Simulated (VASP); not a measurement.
# YMg5 in VASP: notebook

Runs on YMg5. Level: PBEsol. Tasks: single point.

Everything below comes from runs of VASP 6.6.1. Logs are shortened: lines on timing, memory, paths and dates and some standing lists are left out, and cuts for length are marked.

### 1 The cell of the first run

It takes space group Pm (No. 6, monoclinic). The conventional cell has a = 5.823 Å, b = 5.317 Å, c = 5.922 Å, α = 90.00°, β = 119.25°, γ = 90.00°. Within 4.1 Å of Y (site symmetry m) lie 12 Mg at 3.11 to 3.60 Å. Mg (site symmetry m) has 10 Mg at 3.05 to 3.87 Å and 2 Y at 3.49 Å within 4.0 Å. Within 4.2 Å of Mg (site symmetry m) lie 10 Mg at 3.16 to 3.87 Å and 2 Y at 3.49 Å. Mg (site symmetry m) has 10 Mg at 3.17 to 3.83 Å and 2 Y at 3.40 Å within 4.2 Å. Mg (site symmetry m) has 9 Mg at 3.05 to 3.66 Å and 3 Y at 3.11 to 3.59 Å within 4.0 Å. Within 4.2 Å of Mg (site symmetry m) lie 9 Mg at 3.16 to 3.66 Å and 3 Y at 3.24 to 3.60 Å.

### 2 Single point, PBEsol (strained and its atoms moved)

The input, INCAR:

```
SYSTEM = YMg5
PREC = Accurate
ENCUT = 520
EDIFF = 1E-6
ISMEAR = 0
SIGMA = 0.1
LREAL = .FALSE.
LASPH = .TRUE.
NELM = 100
ALGO = Fast
ISIF = 2
LWAVE = .FALSE.
LCHARG = .FALSE.
GGA = PS
NBANDS = 20
```

The input, KPOINTS:

```
regular mesh
0
G
  6 6 6
  0 0 0
```

The input, POSCAR:

```
YMg5
1.0
    5.9395039220     -0.0573250323      0.0000000000
   -3.0193968953      5.0947294764      0.0000000000
    0.0000000000      0.0000000000      5.3173207910
Y Mg
1 5
Direct
   -0.0055257061     -0.0023675319      0.5000000000
   -0.0204655365      0.6087608101      0.0000000000
    0.6076244702     -0.0141836497      0.0000000000
    0.3615231847      0.3584213363      0.0000000000
    0.7002669877      0.3851698683      0.5000000000
    0.3565766000      0.6641991669      0.5000000000
```

Potentials or basis: VASP PAW PBE potentials, release 64 (Y_sv, Mg).

Command:

```
$ cat potpaw_PBE.64/Y_sv/POTCAR potpaw_PBE.64/Mg/POTCAR > POTCAR
$ mpirun -np 1 vasp_std > vasp.out
```

OUTCAR:

```text
SYSTEM = YMg5
   PREC = Accurate
   ENCUT = 520
   EDIFF = 1E-6
   ISMEAR = 0
   LREAL = .FALSE.
   LASPH = .TRUE.
   NELM = 100
   ISIF = 2
   GGA = PS

 ion  position               nearest neighbor table
   1  0.994  0.998  0.500-   5 3.11   6 3.24   6 3.38   4 3.40   4 3.40   2 3.49   2 3.49   3 3.49
                             3 3.49   5 3.53   5 3.59   6 3.60
   2  0.980  0.609  0.000-   5 3.05   5 3.05   4 3.17   3 3.17   3 3.20   4 3.29   6 3.38   6 3.38
                             1 3.49   1 3.49
   3  0.608  0.986  0.000-   6 3.16   6 3.16   2 3.17   2 3.20   4 3.21   4 3.22   5 3.41   5 3.41
                             1 3.49   1 3.49
   4  0.362  0.358  0.000-   2 3.17   3 3.21   3 3.22   6 3.23   6 3.23   5 3.29   5 3.29   2 3.29
                             1 3.40   1 3.40
   5  0.700  0.385  0.500-   2 3.05   2 3.05   1 3.11   6 3.22   4 3.29   4 3.29   6 3.35   3 3.41
                             3 3.41   1 3.53   1 3.59   6 3.66
   6  0.357  0.664  0.500-   3 3.16   3 3.16   5 3.22   4 3.23   4 3.23   1 3.24   5 3.35   1 3.38
                             2 3.38   2 3.38   1 3.60   5 3.66

  Warning from LATTYP: Monoclinic adjustment (A1->A3, A2->A1, A3->A2)!
  Warning from LATTYP: Got some problem with cell dimensions!
  Tried to take original basis but could not verify dimensions!
  LATTYP: Found a simple monoclinic cell.
 ALAT       =     5.8225826384
 B/A-ratio  =     0.9132237567
 C/A-ratio  =     1.0171171047
 COS(beta)  =    -0.4885699611

  Lattice vectors:

 A1 = (   2.9201070267,   5.0374044441,   0.0000000000)
 A2 = (   0.0000000000,   0.0000000000,   5.3173207910)
 A3 = (   3.0193968953,  -5.0947294764,   0.0000000000)

Analysis of symmetry for initial positions (statically):
=====================================================================
 Subroutine PRICEL returns:
 Original cell was already a primitive cell.

 Routine SETGRP: Setting up the symmetry group for a
 simple monoclinic supercell.

 Subroutine GETGRP returns: Found  2 space group operations
 (whereof  2 operations were pure point group operations)
 out of a pool of  4 trial point group operations.

The static configuration has the point symmetry C_1h.

Analysis of symmetry for dynamics (positions and initial velocities):
=====================================================================
 Subroutine PRICEL returns:
 Original cell was already a primitive cell.

 Routine SETGRP: Setting up the symmetry group for a
 simple monoclinic supercell.

 Subroutine GETGRP returns: Found  2 space group operations
 (whereof  2 operations were pure point group operations)
 out of a pool of  4 trial point group operations.

The dynamic configuration has the point symmetry C_1h.

 Subroutine INISYM returns: Found  2 space group operations
 (whereof  2 operations are pure point group operations),
 and found     1 'primitive' translations

----------------------------------------------------------------------------------------

                                     Primitive cell

  volume of cell :     159.9826

  direct lattice vectors                    reciprocal lattice vectors
     5.939503922 -0.057325032  0.000000000     0.169332807  0.100355270  0.000000000
    -3.019396895  5.094729476  0.000000000     0.001905304  0.197410456  0.000000000
     0.000000000  0.000000000  5.317320791     0.000000000  0.000000000  0.188064636

  length of vectors
     5.939780551  5.922248395  5.317320791     0.196836936  0.197419650  0.188064636

  position of ions in fractional coordinates (direct lattice)
     0.994474294  0.997632468  0.500000000
     0.979534464  0.608760810  0.000000000
     0.607624470  0.985816350  0.000000000
     0.361523185  0.358421336  0.000000000
     0.700266988  0.385169868  0.500000000
     0.356576600  0.664199167  0.500000000

  ion indices of the primitive-cell ions
   primitive index   ion index
                 1           1
                 2           2
                 3           3
                 4           4
                 5           5
                 6           6

----------------------------------------------------------------------------------------

 KPOINTS: regular mesh

Automatic generation of k-mesh.
 Grid dimensions read from file:
 generate k-points for:    6    6    6

 Generating k-lattice:

  Cartesian coordinates                     Fractional coordinates (reciprocal lattice)
     0.028222134  0.016725878  0.000000000     0.166666667  0.000000000  0.000000000
     0.000317551  0.032901743  0.000000000     0.000000000  0.166666667  0.000000000
     0.000000000  0.000000000  0.031344106     0.000000000  0.000000000  0.166666667

  Length of vectors
     0.032806156  0.032903275  0.031344106

  Shift w.r.t. Gamma in fractional coordinates (k-lattice)
     0.000000000  0.000000000  0.000000000

 Subroutine IBZKPT returns following result:
 ===========================================

 Found     80 irreducible k-points:

 Following reciprocal coordinates:
            Coordinates               Weight
  0.000000  0.000000  0.000000      1.000000
  0.166667  0.000000  0.000000      2.000000
  0.333333  0.000000  0.000000      2.000000
  0.500000  0.000000  0.000000      1.000000
  0.000000  0.166667  0.000000      2.000000
  0.166667  0.166667  0.000000      2.000000
[... 16 lines left out ...]
  0.333333  0.000000  0.166667      4.000000
  0.500000  0.000000  0.166667      2.000000
 [... further k-points ...]
   k-points           NKPTS =     80   k-points in BZ     NKDIM =     80   number of bands    NBANDS=     20
   number of dos      NEDOS =    301   number of ions     NIONS =      6
   total plane-waves  NPLWV =  92160
   dimension x,y,z NGX =    48 NGY =   48 NGZ =   40
   dimension x,y,z NGXF=    96 NGYF=   96 NGZF=   80
   ions per type =               1   5
   NGX,Y,Z   is equivalent  to a cutoff of  13.43, 13.47, 12.51 a.u.
   NGXF,Y,Z  is equivalent  to a cutoff of  26.87, 26.95, 25.01 a.u.
 SYSTEM =  YMg5
   PREC   = accura    normal or accurate (medium, high low for compatibility)
   ISTART =      0    job   : 0-new  1-cont  2-samecut
   ICHARG =      2    charge: 1-file 2-atom 10-const
   ISPIN  =      1    spin polarized calculation?
   LNONCOLLINEAR =      F non collinear calculations
   LSORBIT =      F    spin-orbit coupling
   LASPH  =      T    aspherical Exc in radial PAW
   ENCUT  =  520.0 eV  38.22 Ry    6.18 a.u.  11.04 11.01  9.89*2*pi/ulx,y,z
   NELM   =    100;   NELMIN=  2; NELMDL= -5     # of ELM steps
   EDIFF  = 0.1E-05   stopping-criterion for ELM
   LREAL  =      F    real-space projection
   EDIFFG = 0.1E-04   stopping-criterion for IOM
   NSW    =      0    number of steps for IOM
   IBRION =     -1    ionic relax: 0-MD 1-quasi-New 2-CG
   NFREE  =      0    steps in history (QN), initial steepest desc. (CG)
   ISIF   =      2    stress and relaxation
   ISYM   =      2    0-nonsym 1-usesym 2-fastsym
   POTIM  = 0.5000    time-step for ionic-motion
   TEBEG  =    0.0;   TEEND  =   0.0 temperature during run
   PSTRESS=    0.0 pullay stress
   NELECT =      21.0000    total number of electrons
   NUPDOWN=      -1.0000    fix difference up-down
   EMIN   =  10.00;   EMAX   =-10.00  energy-range for DOS
   EFERMI =   0.00;   METHOD = LEGACY
   ISMEAR =     0;   SIGMA  =   0.10  broadening in eV -4-tet -1-fermi 0-gaus
   EFERMI_NEDOS =   21; number of points for ismear=-14 and -15
   IALGO  =     68    algorithm
   IMIX   =      4    mixing-type and parameters
     AMIX     =   0.40;   BMIX     =  1.00
     AMIX_MAG =   1.60;   BMIX_MAG =  1.00
  volume/ion in A,a.u.               =      26.66       179.94
  Fermi-wavevector in a.u.,A,eV,Ry     =   0.832001  1.572253  9.418293  0.692225
  Thomas-Fermi vector in A             =   1.944983
   LORBIT       =      0    0 simple, 1 ext, 2 COOP (PROOUT), +10 PAW based schemes
   GGA     = PS    functional components
   LHFCALC =     F    Hartree Fock is set to
   AEXX    =    0.0000 exact exchange contribution
   IVDW    =     0    specifies the selected vdW correction
   LEPSILON=     F    determine dielectric tensor
   LRPA    =     F    only Hartree local field effects (RPA)
 non-spin polarized calculation
 RMM-DIIS sequential band-by-band and
 Gauss-broadening in eV      SIGMA  =   0.10
  energy-cutoff  :      520.00
  volume of cell :      159.98
 maximum number of plane-waves:      4340
 NGX is ok and might be reduce to    48
   NGX = 23   NGY = 23   NGZ = 19

 number of electron      21.0000001 magnetization

 Free energy of the ion-electron system (eV)
  ---------------------------------------------------
  ext. energy  EPLUGINS =         0.00000000
  ---------------------------------------------------
  free energy    TOTEN  =       -15.17265234 eV

  energy without entropy =      -15.15385472  energy(sigma->0) =      -15.16325353

 E-fermi :   2.2250     XC(G=0):  -8.4838

 val. band max:        2.2226893076   @ k =   0.3333   0.5000   0.0000
 cond. band min:       2.2292216407   @ k =   0.5000   0.3333   0.0000
 fundamental gap:      0.0065323331
 Fermi energy:         2.2249738669

 k-point     1 :       0.0000    0.0000    0.0000
  band No.  band energies     occupation
      1     -41.0332      2.00000
      2     -21.0299      2.00000
      3     -21.0207      2.00000
      4     -21.0138      2.00000
      5      -3.9696      2.00000
      6       0.6306      2.00000
[... 12 lines left out ...]
     19       6.1058      0.00000
     20       6.4064      0.00000

 k-point     2 :       0.1667    0.0000    0.0000
  band No.  band energies     occupation
      1     -41.0332      2.00000
      2     -21.0301      2.00000
      3     -21.0210      2.00000
      4     -21.0137      2.00000
      5      -3.7993      2.00000
      6      -0.2660      2.00000
[... 12 lines left out ...]
     19       6.2025      0.00000
     20       6.5003      0.00000
[... 465 lines left out ...]
      3     -21.0215      2.00000
      4     -21.0147      2.00000
      5      -3.1524      2.00000
      6      -1.2963      2.00000
[... 12 lines left out ...]
     19       6.0271      0.00000
     20       6.1045      0.00000

 k-point    24 :       0.5000    0.0000    0.1667
  band No.  band energies     occupation
      1     -41.0331      2.00000
      2     -21.0309      2.00000
      3     -21.0218      2.00000
      4     -21.0147      2.00000
      5      -2.4886      2.00000
      6      -2.1986      2.00000
[... 12 lines left out ...]
     19       6.0944      0.00000
     20       6.4377      0.00000

 [... further k-points ...]
[... 5 lines left out ...]
  --------------------------------------------------------------------------------------
  -------------------------------------------------------------------------------------
  Total       -3.4396737     -1.7163412     -3.6451320      0.4864990      0.0000000      0.0000000
  in kB      -34.4472810    -17.1886330    -36.5048823      4.8721386      0.0000000      0.0000000
  external PRESSURE =     -29.3802654 kB  Pullay stress =       0.0000000 kB

 VOLUME and BASIS-vectors are now :
 -----------------------------------------------------------------------------
  energy-cutoff  :      520.00
  volume of cell :      159.98
      direct lattice vectors                 reciprocal lattice vectors
     5.939503922 -0.057325032  0.000000000     0.169332807  0.100355270  0.000000000
    -3.019396895  5.094729476  0.000000000     0.001905304  0.197410456  0.000000000
     0.000000000  0.000000000  5.317320791     0.000000000  0.000000000  0.188064636

 POSITION                                       TOTAL-FORCE (eV/Angst)
 -----------------------------------------------------------------------------------
      2.89444      5.02566      2.65866         0.221840      0.386700      0.000000
      3.97986      3.04532      0.00000         0.204691      0.261400      0.000000
      0.63242      4.98764      0.00000         0.093439      0.140087      0.000000
      1.06505      1.80534      0.00000        -0.037133      0.002476      0.000000
      2.99626      1.92219      2.65866        -0.083554     -0.829052      0.000000
      0.11241      3.36347      2.65866        -0.399283      0.038389      0.000000
 -----------------------------------------------------------------------------------
    total drift:                               -0.000035      0.000168     -0.000000

  FREE ENERGIE OF THE ION-ELECTRON SYSTEM (eV)
  ---------------------------------------------------
  free  energy   TOTEN  =       -15.1726523386 eV

  energy  without entropy=      -15.1538547218  energy(sigma->0) =      -15.16325353
```

Wall time 3 min (1 thread of Intel Xeon 6975P-C (Granite Rapids), shared host); peak memory 0.48 GiB.

What came out:

```yaml
Free_energy: -15.1727 eV
Pressure: -2.9 GPa
Largest_force: 0.833 eV/Å
```

Forces on the atoms (eV/Å):
```
Y    0.222  0.387  0.000
Mg   0.205  0.261  0.000
Mg   0.093  0.140  0.000
Mg  -0.037  0.002  0.000
Mg  -0.084 -0.829  0.000
Mg  -0.399  0.038  0.000
```

Stress tensor (GPa, compression positive):
```
-3.44  0.49  0.00
 0.49 -1.72  0.00
 0.00  0.00 -3.65
```

Levels at points of the mesh, in eV from the Fermi level:
| k point | band 7 | band 8 | band 9 | band 10 | band 11 | band 12 | band 13 | band 14 |
| --- | --- | --- | --- | --- | --- | --- | --- | --- |
| (0.00, 0.00, 0.00) | -1.51 | -1.29 | -1.05 | -1.04 | -0.03 | 0.06 | 0.25 | 0.92 |
| (0.50, 0.00, 0.00) | -2.11 | -1.72 | -0.78 | -0.16 | 0.46 | 0.55 | 0.77 | 0.82 |
| (0.00, 0.50, 0.00) | -2.18 | -1.77 | -0.87 | -0.11 | 0.47 | 0.59 | 0.82 | 0.86 |
| (0.50, 0.50, 0.00) | -1.95 | -1.60 | -0.73 | -0.19 | 0.42 | 0.46 | 0.65 | 0.83 |
| (0.00, 0.00, 0.50) | -0.94 | -0.72 | -0.46 | -0.36 | -0.19 | 0.65 | 0.82 | 0.91 |
| (0.50, 0.00, 0.50) | -3.23 | -3.22 | -1.23 | -0.72 | -0.65 | -0.29 | 0.97 | 1.64 |
| (0.00, 0.50, 0.50) | -3.16 | -2.95 | -1.24 | -0.81 | -0.77 | -0.45 | 0.99 | 1.63 |
| (0.50, 0.50, 0.50) | -3.32 | -3.32 | -1.15 | -0.58 | -0.52 | -0.06 | 0.88 | 1.65 |

Caveat: the cell differs from its parent crystal (strained and its atoms moved); the PAW data sets were made with another functional, which shifts forces and pressure a little.

### 3 Single point, PBEsol (atoms moved at random and the cell strained at random)

The input, INCAR:

```
SYSTEM = YMg5
ALGO = Fast
EDIFF = 1E-7
ENCUT = 520
GGA = PS
ISIF = 2
ISMEAR = 0
LASPH = .TRUE.
LCHARG = .FALSE.
LREAL = .FALSE.
LWAVE = .FALSE.
NBANDS = 20
NELM = 80
PREC = Accurate
SIGMA = 0.1
```

The input, KPOINTS:

```
k-points
0
G
  6 6 6
  0 0 0
```

The input, POSCAR:

```
YMg5
1.0
    5.7950448406      0.0084841048      0.0174268098
   -2.8901749701      5.0987110940     -0.0234579504
    0.0156596321     -0.0152990484      5.2277415141
Y Mg
1 5
Direct
   -0.0063298275     -0.0161345767      0.4938732660
    0.0089928167      0.6431441441      0.0049988403
    0.6270583177     -0.0113002466     -0.0091784532
    0.3492043905      0.3717556641      0.0066489429
    0.6625144912      0.3449155825      0.4946051351
    0.3585580669      0.6676194326      0.5090542102
```

Potentials or basis: VASP PAW PBE potentials, release 64 (Y_sv, Mg).

Command:

```
$ cat potpaw_PBE.64/Y_sv/POTCAR potpaw_PBE.64/Mg/POTCAR > POTCAR
$ mpirun -np 1 vasp_std > vasp.out
```

Run time: 4.8 min. Hardware: 1 thread of Intel Xeon 6975P-C (Granite Rapids), shared host; peak memory 0.56 GiB.

It converged, with:

```yaml
Free_energy: -15.3494 eV
Pressure: -2.1 GPa
Largest_force: 0.521 eV/Å
```

Forces in eV/Å, atoms in the order of the input:
```
Y    0.157  0.474  0.145
Mg  -0.178 -0.151 -0.123
Mg   0.012  0.255  0.140
Mg   0.238 -0.218 -0.091
Mg   0.223 -0.245  0.068
Mg  -0.453 -0.115 -0.139
```

Stress tensor (GPa, compression positive):
```
-2.26  0.09 -0.26
 0.09 -1.94  0.20
-0.26  0.20 -2.22
```

Levels at points of the mesh, in eV from the Fermi level:
| k point | band 8 | band 9 | band 10 | band 11 | band 12 | band 13 |
| --- | --- | --- | --- | --- | --- | --- |
| (0.00, 0.00, 0.00) | -1.37 | -1.05 | -0.96 | -0.12 | 0.09 | 0.27 |
| (0.50, 0.00, 0.00) | -1.78 | -0.80 | -0.11 | 0.54 | 0.58 | 0.84 |
| (0.00, 0.50, 0.00) | -1.68 | -0.81 | -0.15 | 0.58 | 0.59 | 0.79 |
| (0.50, 0.50, 0.00) | -1.76 | -0.71 | -0.13 | 0.51 | 0.59 | 0.69 |
| (0.00, 0.00, 0.50) | -0.76 | -0.47 | -0.38 | -0.16 | 0.76 | 0.84 |
| (0.50, 0.00, 0.50) | -3.10 | -1.27 | -0.77 | -0.67 | -0.39 | 0.99 |
| (0.00, 0.50, 0.50) | -3.18 | -1.20 | -0.67 | -0.61 | -0.25 | 0.98 |
| (0.50, 0.50, 0.50) | -3.26 | -1.29 | -0.73 | -0.66 | -0.18 | 1.00 |

Caveat: the cell differs from its parent crystal (atoms moved at random and the cell strained at random); the PAW data sets were made with another functional, which shifts forces and pressure a little.
